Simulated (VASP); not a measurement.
# Cu2O (Cuprite) with PBE: from relaxation to properties, part 2 of 7

How well does PBE reproduce what experiment finds for Cu2O (Cuprite)? The cell is relaxed first, and properties follow on it. The start is a cell from a database of measured crystal structures.

VASP 6.6.1, plane waves and PAW; the level of theory is named at each step.

So far. Step 2 (Relaxing cell and atoms (PBE)): It ends with forces that vanish by symmetry and a pressure of 0.02 GPa. The volume lies +2.8 % from that of the database's start. The relaxed cell has a = 4.308 Å (conventional setting).

### Step 3. Second relaxation

Level of this step: PBE; plane waves and PAW (Cu, O) (VASP).

A relaxation keeps the plane waves of the cell it began with, so it is repeated from the new cell, on a basis made for it.

The input, INCAR:

```
SYSTEM = Cu2O
PREC = Accurate
ENCUT = 520
EDIFF = 1E-06
NELM = 100
ISMEAR = 0
SIGMA = 0.05
LREAL = .FALSE.
ALGO = Normal
GGA = PE
NBANDS = 34
LASPH = .TRUE.
LORBIT = 11
LWAVE = .FALSE.
LCHARG = .FALSE.
KPAR = 4
IBRION = 2
NSW = 60
ISIF = 3
EDIFFG = -0.01
```

The input, POSCAR:

```
Cu2O
1.0
    4.3078385414      0.0000000000      0.0000000000
    0.0000000000      4.3078385414      0.0000000000
    0.0000000000      0.0000000000      4.3078385414
Cu O
4 2
Direct
    0.2500000000      0.2500000000      0.2500000000
    0.2500000000      0.7500000000      0.7500000000
    0.7500000000      0.7500000000      0.2500000000
    0.7500000000      0.2500000000      0.7500000000
    0.0000000000      0.0000000000      0.0000000000
    0.5000000000      0.5000000000      0.5000000000
```

The input, KPOINTS:

```
Automatic mesh
0
Gamma
5 5 5
0 0 0
```

Potentials, in the order of the species: Cu and O (PBE family, release 64).

Run with:

```console
$ mpirun -np 4 vasp_std
```

What it wrote:

```text
[... set-up lines as in an earlier step ...]
 entering main loop
       N       E                     dE             d eps       ncg     rms          rms(c)
DAV:   1     0.519993164075E+03    0.51999E+03   -0.25539E+04   688   0.256E+03
DAV:   2     0.549251443228E+02   -0.46507E+03   -0.45077E+03   684   0.463E+02
DAV:   3    -0.279195623688E+02   -0.82845E+02   -0.79545E+02   952   0.219E+02
DAV:   4    -0.332818608314E+02   -0.53623E+01   -0.52905E+01  1032   0.619E+01
DAV:   5    -0.333368087798E+02   -0.54948E-01   -0.54882E-01   936   0.811E+00    0.183E+01
DAV:   6    -0.305536911002E+02    0.27831E+01   -0.61379E+01   896   0.144E+02    0.126E+01
DAV:   7    -0.272104019447E+02    0.33433E+01   -0.15036E+01   890   0.942E+01    0.325E+00
DAV:   8    -0.273175890585E+02   -0.10719E+00   -0.19191E+00   850   0.830E+00    0.160E+00
DAV:   9    -0.272946922624E+02    0.22897E-01   -0.11311E-01   928   0.446E+00    0.672E-01
DAV:  10    -0.272879512352E+02    0.67410E-02   -0.46022E-02   966   0.343E+00    0.294E-01
DAV:  11    -0.272868154425E+02    0.11358E-02   -0.87484E-03  1122   0.108E+00    0.882E-02
DAV:  12    -0.272866789286E+02    0.13651E-03   -0.11144E-03   944   0.335E-01    0.217E-02
DAV:  13    -0.272866911550E+02   -0.12226E-04   -0.14439E-04   930   0.159E-01    0.822E-03
DAV:  14    -0.272866902717E+02    0.88324E-06   -0.10309E-05   786   0.686E-02    0.264E-03
DAV:  15    -0.272866901918E+02    0.79925E-07   -0.13036E-06   432   0.200E-02
   1 F= -.27286690E+02 E0= -.27286690E+02  d E =-.272867E+02
 curvature:   0.00 expect dE= 0.000E+00 dE for cont linesearch  0.000E+00
 trial: gam= 0.00000 g(F)=  0.397E-56 g(S)=  0.964E-05 ort = 0.000E+00 (trialstep = 0.100E+01)
 search vector abs. value=  0.964E-05
 reached required accuracy - stopping structural energy minimisation
```

Run time: 4.8 s. Hardware: 4 MPI ranks of Intel Xeon 6975P-C (Granite Rapids), shared host; peak memory 0.71 GiB.

From OUTCAR (step 3):

```text
  LATTYP: Found a simple cubic cell.
 ALAT       =     4.3078385414

 Found     10 irreducible k-points:

   ENCUT  =  520.0 eV  38.22 Ry    6.18 a.u.   8.01  8.01  8.01*2*pi/ulx,y,z

   NELECT =      56.0000    total number of electrons

 E-fermi :   4.6309

 k-point     1 :       0.0000    0.0000    0.0000
  band No.  band energies     occupation
    ...
     24       2.9074      2.00000
     25       2.9074      2.00000
     26       4.4049      2.00000
     27       4.4049      2.00000
     28       4.4049      2.00000
     29       4.8711      0.00000
     30       5.7691      0.00000
     31       5.7691      0.00000
     32      12.1532      0.00000
     33      12.1532      0.00000
    ...

 k-point     2 :       0.2000    0.0000    0.0000
  band No.  band energies     occupation
    ...
     24       2.8873      2.00000
     25       2.8873      2.00000
     26       3.4169      2.00000
     27       4.3130      2.00000
     28       4.3130      2.00000
     29       5.2140      0.00000
     30       6.3505      0.00000
     31       6.7811      0.00000
     32      11.6428      0.00000
     33      11.9801      0.00000
    ...

  Total       -0.0199920     -0.0199920     -0.0199920     -0.0000000     -0.0000000     -0.0000000
  in kB       -0.4006725     -0.4006725     -0.4006725     -0.0000000     -0.0000000     -0.0000000
  external PRESSURE =      -0.4006725 kB  Pullay stress =       0.0000000 kB

  energy-cutoff  :      520.00
  volume of cell :       79.94
      direct lattice vectors                 reciprocal lattice vectors
     4.307838541  0.000000000  0.000000000     0.232134977  0.000000000  0.000000000
     0.000000000  4.307838541  0.000000000     0.000000000  0.232134977  0.000000000
     0.000000000  0.000000000  4.307838541     0.000000000  0.000000000  0.232134977

 POSITION                                       TOTAL-FORCE (eV/Angst)
 -----------------------------------------------------------------------------------
      1.07696      1.07696      1.07696        -0.000000     -0.000000      0.000000
      1.07696      3.23088      3.23088        -0.000000      0.000000      0.000000
      3.23088      3.23088      1.07696         0.000000      0.000000     -0.000000
      3.23088      1.07696      3.23088         0.000000      0.000000      0.000000
      0.00000      0.00000      0.00000        -0.000000      0.000000     -0.000000
      2.15392      2.15392      2.15392        -0.000000      0.000000     -0.000000
 -----------------------------------------------------------------------------------
    total drift:                               -0.000000      0.000000      0.000000

  FREE ENERGIE OF THE ION-ELECTRON SYSTEM (eV)
  ---------------------------------------------------
  free  energy   TOTEN  =       -27.2866901918 eV

  energy  without entropy=      -27.2866901918  energy(sigma->0) =      -27.28669019

 total charge
# of ion       s       p       d       tot
------------------------------------------
    1        0.414   0.305   9.224   9.943
    2        0.414   0.305   9.224   9.943
    3        0.414   0.305   9.224   9.943
    4        0.414   0.305   9.224   9.943
    5        1.544   3.466   0.000   5.010
    6        1.544   3.466   0.000   5.010
--------------------------------------------------
tot          4.744   8.152  36.897  49.793

[... 6 parts as in an earlier step ...]

[... 6 further parts left out ...]
```

CONTCAR:

```
Cu2O
   1.00000000000000
     4.3078385413999998    0.0000000000000000    0.0000000000000000
     0.0000000000000000    4.3078385413999998    0.0000000000000000
     0.0000000000000000    0.0000000000000000    4.3078385413999998
  Cu              O
     4     2
Direct
     0.2500000000000000    0.2500000000000000    0.2500000000000000
     0.2500000000000000    0.7500000000000000    0.7500000000000000
     0.7500000000000000    0.7500000000000000    0.2500000000000000
     0.7500000000000000    0.2500000000000000    0.7500000000000000
     0.0000000000000000    0.0000000000000000    0.0000000000000000
     0.5000000000000000    0.5000000000000000    0.5000000000000000
```

Little changed from the start: no atom moved by 0.005 Å and no cell edge by 0.1 %.

Numbers from this step:

| Property | Result |
| --- | --- |
| free energy (TOTEN) | -27.29 eV |
| pressure | -0.04007 GPa |
| SCF cycles over all ionic steps | 15 |
| gap on the k-mesh | 0.4662 eV |
| least direct gap on the k-mesh | 0.4662 eV |

It ends with forces that vanish by symmetry and a pressure of -0.04 GPa. The volume moved by under 0.01 %: the run met its threshold at the first step.

### Step 4. Single point with fields (PBE)

The relaxed cell gets a fresh self-consistent run, on a basis set for its own volume, to fix the density and to check the remaining stress.

Changes to INCAR since step 3:

```diff
@@ -14,7 +14,5 @@
 LWAVE = .FALSE.
-LCHARG = .FALSE.
-KPAR = 4
-IBRION = 2
-NSW = 60
-ISIF = 3
-EDIFFG = -0.01
+LCHARG = .TRUE.
+ISIF = 2
+LELF = .TRUE.
+LVHAR = .TRUE.
```

POSCAR is that of step 3.

KPOINTS is that of step 3.

Run with:

```console
$ mpirun -np 4 vasp_std
```

What it wrote:

```text
[banner, memory and clock lines left out]
running    4 mpi-ranks, on    1 nodes
 distrk:  each k-point on    4 cores,    1 groups
 distr:  one band on    1 cores,    4 groups

 POSCAR found type information on POSCAR CuO
 POSCAR found :  2 types and       6 ions
 LDA part: xc-table for (Slater+PW92), standard interpolation
|                                                                             |
|           W    W    AA    RRRRR   N    N  II  N    N   GGGG   !!!           |
|           W    W   A  A   R    R  NN   N  II  NN   N  G    G  !!!           |
|           W    W  A    A  R    R  N N  N  II  N N  N  G       !!!           |
|           W WW W  AAAAAA  RRRRR   N  N N  II  N  N N  G  GGG   !            |
|           WW  WW  A    A  R   R   N   NN  II  N   NN  G    G                |
|           W    W  A    A  R    R  N    N  II  N    N   GGGG   !!!           |
|                                                                             |
|     The number of bands has been changed from the values supplied in        |
|     The orbitals not found in the WAVECAR file will be initialized with     |
|     random numbers, which is usually adequate. For correlated               |
|     calculations, however, you should redo the groundstate calculation.     |
|     I found NBANDS = 34. Now, NBANDS = 36.                                  |
|                                                                             |

 POSCAR, INCAR and KPOINTS ok, starting setup
 FFT: planning ... GRIDC
 FFT: planning ... GRID_SOFT
 FFT: planning ... GRID
 WAVECAR not read
 entering main loop
       N       E                     dE             d eps       ncg     rms          rms(c)
DAV:   1     0.537123860057E+03    0.53712E+03   -0.25269E+04   720   0.241E+03
DAV:   2     0.594380703278E+02   -0.47769E+03   -0.45706E+03   720   0.456E+02
DAV:   3    -0.276672047380E+02   -0.87105E+02   -0.83152E+02   944   0.215E+02
DAV:   4    -0.332723762058E+02   -0.56052E+01   -0.55177E+01  1080   0.603E+01
DAV:   5    -0.333367961449E+02   -0.64420E-01   -0.64380E-01   956   0.775E+00    0.183E+01
DAV:   6    -0.305625495399E+02    0.27742E+01   -0.54992E+01   952   0.136E+02    0.126E+01
DAV:   7    -0.272190540753E+02    0.33435E+01   -0.14021E+01   924   0.894E+01    0.319E+00
DAV:   8    -0.273168434322E+02   -0.97789E-01   -0.17667E+00   868   0.752E+00    0.159E+00
DAV:   9    -0.272952274095E+02    0.21616E-01   -0.10742E-01   960   0.424E+00    0.694E-01
DAV:  10    -0.272878367844E+02    0.73906E-02   -0.43398E-02  1004   0.327E+00    0.289E-01
DAV:  11    -0.272867703655E+02    0.10664E-02   -0.70436E-03  1112   0.952E-01    0.781E-02
DAV:  12    -0.272866807092E+02    0.89656E-04   -0.96240E-04   912   0.316E-01    0.211E-02
DAV:  13    -0.272866917143E+02   -0.11005E-04   -0.13057E-04   976   0.173E-01    0.979E-03
DAV:  14    -0.272866902678E+02    0.14465E-05   -0.12894E-05   800   0.734E-02    0.227E-03
DAV:  15    -0.272866902155E+02    0.52278E-07   -0.19431E-06   484   0.179E-02
   1 F= -.27286690E+02 E0= -.27286690E+02  d E =-.399611E-11
```

The job ended after 5 s (4 MPI ranks; peak memory 0.49 GiB; 18 s of CPU time).

From OUTCAR (step 4):

```text
 Found     10 irreducible k-points:

   k-points           NKPTS =     10   k-points in BZ     NKDIM =     10   number of bands    NBANDS=     36

   NELECT =      56.0000    total number of electrons

 E-fermi :   4.6599

 k-point     2 :       0.2000    0.0000    0.0000
  band No.  band energies     occupation
    ...
     24       2.8873      2.00000
     25       2.8873      2.00000
     26       3.4168      2.00000
     27       4.3130      2.00000
     28       4.3130      2.00000
     29       5.2140      0.00000
     30       6.3505      0.00000
     31       6.7811      0.00000
     32      11.6427      0.00000
     33      11.9418      0.00000
    ...

  Total       -0.0187519     -0.0187519     -0.0187519      0.0000000      0.0000000      0.0000000
  in kB       -0.3758173     -0.3758173     -0.3758173      0.0000000      0.0000000      0.0000000
  external PRESSURE =      -0.3758173 kB  Pullay stress =       0.0000000 kB

 POSITION                                       TOTAL-FORCE (eV/Angst)
 -----------------------------------------------------------------------------------
      1.07696      1.07696      1.07696        -0.000000     -0.000000      0.000000
      1.07696      3.23088      3.23088        -0.000000     -0.000000     -0.000000
      3.23088      3.23088      1.07696        -0.000000      0.000000     -0.000000
      3.23088      1.07696      3.23088         0.000000      0.000000      0.000000
      0.00000      0.00000      0.00000         0.000000     -0.000000     -0.000000
      2.15392      2.15392      2.15392         0.000000     -0.000000     -0.000000
 -----------------------------------------------------------------------------------
    total drift:                               -0.000000      0.000000      0.000000

  FREE ENERGIE OF THE ION-ELECTRON SYSTEM (eV)
  ---------------------------------------------------
  free  energy   TOTEN  =       -27.2866902155 eV

  energy  without entropy=      -27.2866902155  energy(sigma->0) =      -27.28669022

[... 15 parts as in an earlier step ...]
```

Numbers from this step:

```
SCF cycles   : 15
bands        : 36
Fermi energy : 4.660 eV
pressure     : -0.03758 GPa
```

Valence electrons inside each PAW sphere by angular momentum. Sphere charges, by row:

```
atom  s (e)  p (e)  d (e)  tot (e)
 Cu1  0.414  0.305  9.224    9.943
 Cu2  0.414  0.305  9.224    9.943
 Cu3  0.414  0.305  9.224    9.943
 Cu4  0.414  0.305  9.224    9.943
  O5  1.544  3.466      0     5.01
  O6  1.544  3.466      0     5.01
```

Valence density in the ac plane at fractional y = 0.250, with atoms of Cu within 0.2 Å of it. It is the smooth field of the valence electrons, not physical close to the nuclei.

Ten steps, logarithmic in the rise over the least value, from '0' (0 e/Å³) to '9' (14 e/Å³), each cell a mean:
```
21100001134322
11000001367752
10000002489973
10000002589974
10000012478863
00000112245431
00111122222211
11343222110000
13677521100000
24899731000000
25899741000000
24788631000001
22454310000011
22222110011112
```
Columns run along a (4.3 Å), rows up along c (4.3 Å). Atoms in or near the plane, at fractional coordinates: Cu at (0.25, 0.25), Cu at (0.75, 0.75).

ELF in the ac plane at fractional y = 0.250, with atoms of Cu within 0.2 Å of it. It is the smooth field of the valence electrons, not physical close to the nuclei.

Ten even steps from '0' (0.01) to '9' (0.31), each cell a mean:
```
87433345665446
54221235642234
33111135510024
42101234400025
43111244420146
43323477544566
44443589744555
56654468743334
56422345422123
55100243311113
44000254210123
44201464311124
75445664332347
97445554444358
```
Columns run along a (4.3 Å), rows up along c (4.3 Å). Atoms in or near the plane, at fractional coordinates: Cu at (0.25, 0.25), Cu at (0.75, 0.75).

Electrostatic potential energy in the ac plane at fractional y = 0.250, with atoms of Cu within 0.2 Å of it. With pseudopotentials it is smooth inside the atoms' cores, unlike the true potential.

Ten even steps from '_' (-47 eV) to '@' (3 eV), each cell a mean:
```
@@@@@@@@@@@@@@@@%%##****##@@
@@@@@@@@@@@@@@@@##--::::==##
@@@@@@@@@@@@@@%%++..____::**
@@@@@@@@@@@@@@%%==..____::**
@@@@@@@@@@@@@@%%**::....--##
@@@@@@@@@@@@@@@@%%**==++##%%
@@@@@@@@@@@@@@@@@@%%%%%%@@@@
@@%%##****##@@@@@@@@@@@@@@@@
@@##--::::==##@@@@@@@@@@@@@@
%%++..____::**@@@@@@@@@@@@@@
%%==..____::**@@@@@@@@@@@@@@
%%**::....--##@@@@@@@@@@@@@@
@@%%**==++##%%@@@@@@@@@@@@@@
@@@@%%%%%%@@@@@@@@@@@@@@@@@@
```
Columns run along a (4.3 Å; values clipped at the 3rd and 97th percentile), rows up along c (4.3 Å). Atoms in or near the plane, at fractional coordinates: Cu at (0.25, 0.25), Cu at (0.75, 0.75).

In this run the pressure is -0.04 GPa, small enough to go on.

(Part 2 of 7 ends here.)

[Lines on the potential files, build, host, timing and source positions are cut from VASP's logs without a mark.]

[Logs are printed without paths, hosts, clocks, repeated set-up lines and the standing remarks that a program may print on its own settings, such as how far it seeks lower states.]

[Hosts, paths, dates, database ids (printed as entryN), source tags and the programs' standing remarks are cut or masked in the printed files.]

[A measured line is paired with the nearest computed mode of its activity, which favours agreement.]

[In band tables of VASP the shares of atoms and orbitals are scaled to a sum of 1 inside the atoms' spheres.]
